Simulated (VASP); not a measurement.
The system is NbRu.

```
Nb Ru
1.0
     3.18400    0.00000    0.00000
     0.00000    3.18400    0.00000
     0.00000    0.00000    3.18400
Nb Ru
1 1
Direct
  0.00000 0.00000 0.00000
  0.50000 0.50000 0.50000
```

Base run:

- Program: VASP 6.6.1
- Functional: PBE
- Potentials or basis: VASP PAW PBE potentials, release 64 (Nb_sv, Ru_pv)
- Cutoff: 520 eV
- k mesh: 10 × 10 × 10
- Occupations: fermi-dirac, width 0.05 eV
- Spin: no spin polarisation

Its results: pressure -2.4 GPa.

Problem. The run is repeated on the same cell with these changes: spin from no spin polarisation to non-collinear spin, zero start, spin-orbit coupling; further incar settings from ALGO = Normal; EDIFF = 1e-06; NBANDS = 20 to ALGO = Fast; EDIFF = 1e-08; NBANDS = 39. What comes out?

Solution. Pressure -1.6 GPa; net moment 0.00 μB per cell.

Of two timed runs behind this (inputs of 2 atoms), the shorter took 11 s of wall time and the longer 4.4 min, on one MPI rank of Intel Xeon 6975P-C (Granite Rapids). Among them: PBE single point, 11 s. The hosts were shared with other jobs, which can slow a run.
